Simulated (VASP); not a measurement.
The system is SrSi3Au.

```
Au Sr Si
1.0
    -2.21381    2.21381    4.95485
     2.21381   -2.21381    4.95485
     2.21381    2.21381   -4.95485
Au Sr Si
1 1 3
Direct
  0.63324 0.63324 0.00000
  0.99907 0.99907 0.00000
  0.75583 0.25583 0.50000
  0.25583 0.75583 0.50000
  0.37854 0.37854 0.00000
```

The cell is a database's computed one.

```yaml
Program: VASP 6.6.1
Task: relaxation of cell and atoms
Functional: AM05
Potentials_or_basis: VASP PAW PBE potentials, release 64 (Au, Sr_sv, Si)
Cutoff: 600 eV
k_mesh: 9 × 9 × 9
Occupations: fermi-dirac, width 0.05 eV
Spin: no spin polarisation
```

At the start: pressure -2.2 GPa; volume 19.43 Å³/atom.

Q: Where does the relaxation end?

A: Over 6 steps the energy falls by 4.2 meV/atom and the volume is 18.94 Å³/atom (-2.5 %); space group I4mm (No. 107, to 0.05 Å).

Step by step:
| step | energy change (eV) | largest force (eV/Å) | pressure (GPa) | volume (Å³) |
| --- | --- | --- | --- | --- |
| 1 | 0.0000 | 0.1497 | -2.25 | 97.13 |
| 2 | -0.0131 | 0.1458 | 1.43 | 93.36 |
| 3 | -0.0187 | 0.1391 | 0.05 | 94.65 |
| 4 | -0.0199 | 0.0694 | 0.05 | 94.65 |
| 5 | -0.0206 | 0.0392 | 0.02 | 94.64 |
| 6 | -0.0209 | 0.0180 | -0.03 | 94.68 |

Final structure:
```yaml
crystal:
  lattice:
    - [-2.18772, 2.18772, 4.94540]
    - [2.18772, -2.18772, 4.94540]
    - [2.18772, 2.18772, -4.94540]
  atoms:
    - { symbol: Au, position: [0.63213, 0.63213, 0.00000] }
    - { symbol: Sr, position: [0.99853, 0.99853, 0.00000] }
    - { symbol: Si, position: [0.75558, 0.25558, 0.50000] }
    - { symbol: Si, position: [0.25558, 0.75558, 0.50000] }
    - { symbol: Si, position: [0.38069, 0.38069, 0.00000] }
```

Caveat: the PAW data sets were made with another functional, which shifts forces and pressure a little.

The AM05 cell relaxation behind this (5 atoms in its input) took 7.1 min of wall time on one MPI rank of Intel Xeon 6975P-C (Granite Rapids). The command was `mpirun -np 1 vasp_std > vasp.out`. The host was shared with other jobs.
